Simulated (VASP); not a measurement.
# Zr2Sn (P-62m) in VASP: further runs

The runs below take Zr2Sn through single point, with PBEsol.

All numbers are computed with VASP 6.6.1; they aren't measurements. Logs are shortened: lines on timing, memory, paths and dates and some standing lists are left out, and cuts for length are marked.

### 1 The cell of the first run

It takes space group P-62m (No. 189, hexagonal). The conventional cell has a = 5.726 Å, b = 5.726 Å, c = 5.018 Å, α = 90.00°, β = 90.00°, γ = 120.00°. Within 4.1 Å of Zr (site symmetry m2m) lie 4 Sn at 3.12 Å and 8 Zr at 3.21 to 3.48 Å. Within 4.2 Å of Zr (site symmetry -62m) lie 6 Zr at 3.21 Å and 6 Sn at 3.31 Å. Sn (site symmetry -6) has 9 Zr at 3.12 to 3.31 Å and 3 Sn at 3.31 Å within 4.1 Å.

### 2 Single point, PBEsol

INCAR

```
SYSTEM = Zr2Sn
ALGO     = Normal         ! electronic algorithm
EDIFF    = 1E-6           ! SCF threshold, eV
ENCUT    = 520            ! plane-wave cutoff, eV
GGA      = PS             ! functional
ISIF     = 2              ! what is computed and relaxed
ISMEAR   = -1             ! smearing method
LASPH    = .True.         ! aspherical terms in the spheres
LCHARG   = .False.        ! write CHGCAR
LREAL    = .False.        ! projectors in reciprocal space
LWAVE    = .False.        ! write WAVECAR
NBANDS   = 47             ! bands
NELM     = 80             ! most SCF steps
PREC     = Accurate       ! precision mode
SIGMA    = 0.1            ! smearing width, eV
```

KPOINTS

```
k-points
0
Gamma
  5 5 5
  0 0 0
```

POSCAR

```
Zr2Sn
1.0
    5.7255784491      0.0000000000      0.0000000000
   -2.8627892195      4.9584963866      0.0000000000
    0.0000000000      0.0000000000      5.0175432762
Zr Sn
4 2
Direct
    0.6490890000      0.6490890000      0.5000000000
    0.0000000000      0.0000000000      0.0000000000
    0.0000000000      0.3509110000      0.5000000000
    0.3509110000      0.0000000000      0.5000000000
    0.6666666667      0.3333333333      0.0000000000
    0.3333333333      0.6666666667      0.0000000000
```

Potentials or basis: VASP PAW PBE potentials, release 64 (Zr_sv, Sn_d).

Started as:

```
$ cat potpaw_PBE.64/Zr_sv/POTCAR potpaw_PBE.64/Sn_d/POTCAR > POTCAR
$ mpirun -np 1 vasp_std > vasp.out
```

OUTCAR:

```text
SYSTEM = Zr2Sn
   EDIFF = 1E-6
   ENCUT = 520
   GGA = PS
   ISIF = 2
   ISMEAR = -1
   LASPH = .True.
   LREAL = .False.
   NELM = 80
   PREC = Accurate

 ion  position               nearest neighbor table
   1  0.649  0.649  0.500-   5 3.12   5 3.12   6 3.12   6 3.12   2 3.21   2 3.21   4 3.22   3 3.22
                             4 3.22   3 3.22   3 3.48   4 3.48
   2  0.000  0.000  0.000-   3 3.21   3 3.21   4 3.21   4 3.21   1 3.21   1 3.21   6 3.31   5 3.31
                             6 3.31   5 3.31   5 3.31   6 3.31
   3  0.000  0.351  0.500-   5 3.12   5 3.12   6 3.12   6 3.12   2 3.21   2 3.21   1 3.22   4 3.22
                             1 3.22   4 3.22   4 3.48   1 3.48
   4  0.351  0.000  0.500-   6 3.12   6 3.12   5 3.12   5 3.12   2 3.21   2 3.21   1 3.22   1 3.22
                             3 3.22   3 3.22   3 3.48   1 3.48
   5  0.667  0.333  0.000-   1 3.12   1 3.12   3 3.12   3 3.12   4 3.12   4 3.12   2 3.31   6 3.31
                             6 3.31   2 3.31   6 3.31   2 3.31
   6  0.333  0.667  0.000-   4 3.12   4 3.12   1 3.12   1 3.12   3 3.12   3 3.12   2 3.31   5 3.31
                             5 3.31   2 3.31   5 3.31   2 3.31

  LATTYP: Found a hexagonal cell.
 ALAT       =     5.7255784491
 C/A-ratio  =     0.8763382287

  Lattice vectors:

 A1 = (   5.7255784491,   0.0000000000,   0.0000000000)
 A2 = (  -2.8627892195,   4.9584963866,   0.0000000000)
 A3 = (   0.0000000000,   0.0000000000,   5.0175432762)

Analysis of symmetry for initial positions (statically):
=====================================================================
 Subroutine PRICEL returns:
 Original cell was already a primitive cell.

 Routine SETGRP: Setting up the symmetry group for a
 hexagonal supercell.

 Subroutine GETGRP returns: Found 12 space group operations
 (whereof 12 operations were pure point group operations)
 out of a pool of 24 trial point group operations.

The static configuration has the point symmetry D_3h.

Analysis of symmetry for dynamics (positions and initial velocities):
=====================================================================
 Subroutine PRICEL returns:
 Original cell was already a primitive cell.

 Routine SETGRP: Setting up the symmetry group for a
 hexagonal supercell.

 Subroutine GETGRP returns: Found 12 space group operations
 (whereof 12 operations were pure point group operations)
 out of a pool of 24 trial point group operations.

The dynamic configuration has the point symmetry D_3h.

 Subroutine INISYM returns: Found 12 space group operations
 (whereof 12 operations are pure point group operations),
 and found     1 'primitive' translations

----------------------------------------------------------------------------------------

                                     Primitive cell

  volume of cell :     142.4494

  direct lattice vectors                    reciprocal lattice vectors
     5.725578449  0.000000000  0.000000000     0.174654842  0.100837020  0.000000000
    -2.862789220  4.958496387  0.000000000     0.000000000  0.201674040  0.000000000
     0.000000000  0.000000000  5.017543276     0.000000000  0.000000000  0.199300722

  length of vectors
     5.725578449  5.725578445  5.017543276     0.201674040  0.201674040  0.199300722

  position of ions in fractional coordinates (direct lattice)
     0.649089000  0.649089000  0.500000000
     0.000000000  0.000000000  0.000000000
     1.000000000  0.350911000  0.500000000
     0.350911000  0.000000000  0.500000000
     0.666666667  0.333333333  0.000000000
     0.333333333  0.666666667  0.000000000

  ion indices of the primitive-cell ions
   primitive index   ion index
                 1           1
                 2           2
                 3           3
                 4           4
                 5           5
                 6           6

----------------------------------------------------------------------------------------

 KPOINTS: k-points

Automatic generation of k-mesh.
 Grid dimensions read from file:
 generate k-points for:    5    5    5

 Generating k-lattice:

  Cartesian coordinates                     Fractional coordinates (reciprocal lattice)
     0.034930968  0.020167404  0.000000000     0.200000000  0.000000000  0.000000000
     0.000000000  0.040334808  0.000000000     0.000000000  0.200000000  0.000000000
     0.000000000  0.000000000  0.039860144     0.000000000  0.000000000  0.200000000

  Length of vectors
     0.040334808  0.040334808  0.039860144

  Shift w.r.t. Gamma in fractional coordinates (k-lattice)
     0.000000000  0.000000000  0.000000000

 Subroutine IBZKPT returns following result:
 ===========================================

 Found     15 irreducible k-points:

 Following reciprocal coordinates:
            Coordinates               Weight
  0.000000  0.000000  0.000000      1.000000
  0.200000 -0.000000  0.000000      6.000000
  0.400000  0.000000  0.000000      6.000000
  0.200000  0.200000  0.000000      6.000000
  0.400000  0.200000  0.000000      6.000000
  0.000000  0.000000  0.200000      2.000000
  0.200000 -0.000000  0.200000     12.000000
  0.400000  0.000000  0.200000     12.000000
  0.200000  0.200000  0.200000     12.000000
  0.400000  0.200000  0.200000     12.000000
  0.000000  0.000000  0.400000      2.000000
  0.200000 -0.000000  0.400000     12.000000
  0.400000  0.000000  0.400000     12.000000
  0.200000  0.200000  0.400000     12.000000
  0.400000  0.200000  0.400000     12.000000
   k-points           NKPTS =     15   k-points in BZ     NKDIM =     15   number of bands    NBANDS=     47
   number of dos      NEDOS =    301   number of ions     NIONS =      6
   total plane-waves  NPLWV =  92160
   dimension x,y,z NGX =    48 NGY =   48 NGZ =   40
   dimension x,y,z NGXF=    96 NGYF=   96 NGZF=   80
   ions per type =               4   2
   NGX,Y,Z   is equivalent  to a cutoff of  13.94, 13.94, 13.25 a.u.
   NGXF,Y,Z  is equivalent  to a cutoff of  27.87, 27.87, 26.51 a.u.
 SYSTEM =  Zr2Sn
   PREC   = accura    normal or accurate (medium, high low for compatibility)
   ISTART =      0    job   : 0-new  1-cont  2-samecut
   ICHARG =      2    charge: 1-file 2-atom 10-const
   ISPIN  =      1    spin polarized calculation?
   LNONCOLLINEAR =      F non collinear calculations
   LSORBIT =      F    spin-orbit coupling
   LASPH  =      T    aspherical Exc in radial PAW
   ENCUT  =  520.0 eV  38.22 Ry    6.18 a.u.  10.65 10.65  9.33*2*pi/ulx,y,z
   NELM   =     80;   NELMIN=  2; NELMDL= -5     # of ELM steps
   EDIFF  = 0.1E-05   stopping-criterion for ELM
   LREAL  =      F    real-space projection
   EDIFFG = 0.1E-04   stopping-criterion for IOM
   NSW    =      0    number of steps for IOM
   IBRION =     -1    ionic relax: 0-MD 1-quasi-New 2-CG
   NFREE  =      0    steps in history (QN), initial steepest desc. (CG)
   ISIF   =      2    stress and relaxation
   ISYM   =      2    0-nonsym 1-usesym 2-fastsym
   POTIM  = 0.5000    time-step for ionic-motion
   TEBEG  =    0.0;   TEEND  =   0.0 temperature during run
   PSTRESS=    0.0 pullay stress
   NELECT =      76.0000    total number of electrons
   NUPDOWN=      -1.0000    fix difference up-down
   EMIN   =  10.00;   EMAX   =-10.00  energy-range for DOS
   EFERMI =   0.00;   METHOD = LEGACY
   ISMEAR =    -1;   SIGMA  =   0.10  broadening in eV -4-tet -1-fermi 0-gaus
   EFERMI_NEDOS =   21; number of points for ismear=-14 and -15
   IALGO  =     38    algorithm
   IMIX   =      4    mixing-type and parameters
     AMIX     =   0.40;   BMIX     =  1.00
     AMIX_MAG =   1.60;   BMIX_MAG =  1.00
  volume/ion in A,a.u.               =      23.74       160.22
  Fermi-wavevector in a.u.,A,eV,Ry     =   1.327779  2.509139 23.987039  1.762998
  Thomas-Fermi vector in A             =   2.457066
   LORBIT       =      0    0 simple, 1 ext, 2 COOP (PROOUT), +10 PAW based schemes
   GGA     = PS    functional components
   LHFCALC =     F    Hartree Fock is set to
   AEXX    =    0.0000 exact exchange contribution
   IVDW    =     0    specifies the selected vdW correction
   LEPSILON=     F    determine dielectric tensor
   LRPA    =     F    only Hartree local field effects (RPA)
 non-spin polarized calculation
  energy-cutoff  :      520.00
  volume of cell :      142.45
 maximum number of plane-waves:      3895
 NGX is ok and might be reduce to    48
   NGX = 21   NGY = 21   NGZ = 19

 number of electron      76.0000014 magnetization

 Free energy of the ion-electron system (eV)
  ---------------------------------------------------
  ext. energy  EPLUGINS =         0.00000000
  ---------------------------------------------------
  free energy    TOTEN  =       -46.93564443 eV

  energy without entropy =      -46.73723900  energy(sigma->0) =      -46.83644172

 E-fermi :   8.8594     XC(G=0): -11.1289

 val. band max:        8.8450233841   @ k =   0.0000   0.0000   0.4000
 cond. band min:       8.8909957943   @ k =   0.4000   0.0000   0.4000
 fundamental gap:      0.0459724101
 Fermi energy:         8.8594168716

 k-point     1 :       0.0000    0.0000    0.0000
  band No.  band energies     occupation
      1     -40.0108      2.00000
      2     -39.9328      2.00000
      3     -39.8900      2.00000
      4     -39.8900      2.00000
      5     -18.2701      2.00000
      6     -18.2188      2.00000
[... 39 lines left out ...]
     46      11.1334      0.00000
     47      11.6077      0.00000

 k-point     2 :       0.2000   -0.0000    0.0000
  band No.  band energies     occupation
      1     -40.0051      2.00000
      2     -39.9342      2.00000
      3     -39.8955      2.00000
      4     -39.8888      2.00000
      5     -18.2742      2.00000
      6     -18.2562      2.00000
[... 39 lines left out ...]
     46      11.1647      0.00000
     47      11.8007      0.00000

 k-point     3 :       0.4000    0.0000    0.0000
  band No.  band energies     occupation
      1     -39.9951      2.00000
      2     -39.9346      2.00000
      3     -39.9069      2.00000
      4     -39.8872      2.00000
      5     -18.2953      2.00000
      6     -18.2292      2.00000
[... 589 lines left out ...]
     46      11.3139      0.00000
     47      11.6104      0.00000

 k-point    15 :       0.4000    0.2000    0.4000
  band No.  band energies     occupation
      1     -39.9773      2.00000
      2     -39.9299      2.00000
      3     -39.9178      2.00000
      4     -39.8989      2.00000
      5     -18.2855      2.00000
      6     -18.2242      2.00000
[... 39 lines left out ...]
     46      11.2463      0.00000
     47      11.5240      0.00000

------------------------ aborting loop because EDIFF is reached ----------------------------------------

  FORCE on cell =-STRESS in cart. coord.  units (eV):
  Direction    XX          YY          ZZ          XY          YZ          ZX
  --------------------------------------------------------------------------------------
  -------------------------------------------------------------------------------------
  Total       -6.3890463     -6.3890463     -6.6929014     -0.0000000      0.0000000      0.0000000
  in kB      -71.8598195    -71.8598195    -75.2773830     -0.0000001      0.0000000      0.0000000
  external PRESSURE =     -72.9990073 kB  Pullay stress =       0.0000000 kB

 VOLUME and BASIS-vectors are now :
 -----------------------------------------------------------------------------
  energy-cutoff  :      520.00
  volume of cell :      142.45
      direct lattice vectors                 reciprocal lattice vectors
     5.725578449  0.000000000  0.000000000     0.174654842  0.100837020  0.000000000
    -2.862789220  4.958496387  0.000000000     0.000000000  0.201674040  0.000000000
     0.000000000  0.000000000  5.017543276     0.000000000  0.000000000  0.199300722

 POSITION                                       TOTAL-FORCE (eV/Angst)
 -----------------------------------------------------------------------------------
      1.85820      3.21851      2.50877        -0.052391     -0.090744      0.000000
      0.00000      0.00000      0.00000        -0.000000      0.000000      0.000000
     -1.00458      1.73999      2.50877        -0.052391      0.090744      0.000000
      2.00917      0.00000      2.50877         0.104782      0.000000      0.000000
      2.86279      1.65283      0.00000        -0.000000      0.000000      0.000000
      0.00000      3.30566      0.00000        -0.000000     -0.000000      0.000000
 -----------------------------------------------------------------------------------
    total drift:                               -0.000000     -0.000000      0.000000

  FREE ENERGIE OF THE ION-ELECTRON SYSTEM (eV)
  ---------------------------------------------------
  free  energy   TOTEN  =       -46.9356444306 eV

  energy  without entropy=      -46.7372390018  energy(sigma->0) =      -46.83644172
```

Wall time 73 s (1 thread of Intel Xeon Platinum 8488C (Sapphire Rapids), shared host); peak memory 0.32 GiB.

Results:

```
Free energy            : -46.9356 eV
Pressure               : -7.3 GPa
Largest force          : 0.105 eV/Å
Band gap on the k mesh : zero (bands 38 and 39 overlap by 0.16 eV)
```

Forces in eV/Å, atoms in the order of the input:
```
Zr  -0.052 -0.091  0.000
Zr   0.000  0.000  0.000
Zr  -0.052  0.091  0.000
Zr   0.105  0.000  0.000
Sn   0.000  0.000  0.000
Sn   0.000  0.000  0.000
```

Levels at points of the mesh, in eV from the Fermi level:
| k point | band 35 | band 36 | band 37 | band 38 | band 39 | band 40 | band 41 | band 42 |
| --- | --- | --- | --- | --- | --- | --- | --- | --- |
| (0.00, 0.00, 0.00) | -1.10 | -1.10 | -1.08 | -1.08 | 0.90 | 0.95 | 0.95 | 1.23 |

Caveat: the cell stands under tension; the PAW data sets were made with another functional, which shifts forces and pressure a little; spin-orbit coupling is left out, which moves the levels of the heavy elements.

### 3 Single point, PBEsol

This run uses another cell than the first one, of 24.43 Å³/atom.

INCAR

```
SYSTEM = Zr2Sn
  ALGO = Normal
  EDIFF = 1E-6
  ENCUT = 520
  GGA = PS
  ISIF = 2
  ISMEAR = -1
  LASPH = .True.
  LCHARG = .True.
  LELF = .True.
  LREAL = .False.
  LVHAR = .True.
  LWAVE = .False.
  NBANDS = 47
  NELM = 60
  PREC = Accurate
  SIGMA = 0.1
```

KPOINTS is that of step 2.

Edit POSCAR of step 2 so:

```diff
@@ -2,5 +2,5 @@
 1.0
-    5.7255784491      0.0000000000      0.0000000000
-   -2.8627892195      4.9584963866      0.0000000000
-    0.0000000000      0.0000000000      5.0175432762
+    5.7801110497      0.0000000000      0.0000000000
+   -2.8900555197      5.0057230041      0.0000000000
+    0.0000000000      0.0000000000      5.0653322788
 Zr Sn
```

Potentials or basis: VASP PAW PBE potentials, release 64 (Zr_sv, Sn_d).

Started as:

```
$ cat potpaw_PBE.64/Zr_sv/POTCAR potpaw_PBE.64/Sn_d/POTCAR > POTCAR
$ mpirun -np 1 vasp_std > vasp.out
```

Run time: 76 s. Hardware: 1 thread of Intel Xeon Platinum 8488C (Sapphire Rapids), shared host; peak memory 0.33 GiB.

The run converged. Its results:

| Item | Value |
| --- | --- |
| Free energy | -46.7236 eV |
| Pressure | -9.4 GPa |
| Largest force | 0.112 eV/Å |
| Band gap on the k mesh | zero (bands 38 and 39 overlap by 0.16 eV) |

Forces on the atoms (eV/Å):
```
Zr  -0.056 -0.097  0.000
Zr   0.000  0.000  0.000
Zr  -0.056  0.097  0.000
Zr   0.112  0.000  0.000
Sn   0.000  0.000  0.000
Sn   0.000  0.000  0.000
```

Stress tensor (GPa, compression positive):
```
-9.16  0.00  0.00
 0.00 -9.16  0.00
 0.00  0.00 -9.76
```

Levels at points of the mesh, in eV from the Fermi level:
```
           k point  band 36  band 37  band 38  band 39  band 40  band 41
(0.00, 0.00, 0.00)    -1.08    -1.05    -1.05     0.85     0.93     0.93
```

Caveat: the cell stands under tension; the PAW data sets were made with another functional, which shifts forces and pressure a little; spin-orbit coupling is left out, which moves the levels of the heavy elements.

The gap in the log of VASP goes by the Fermi energy; the results here count the filled bands.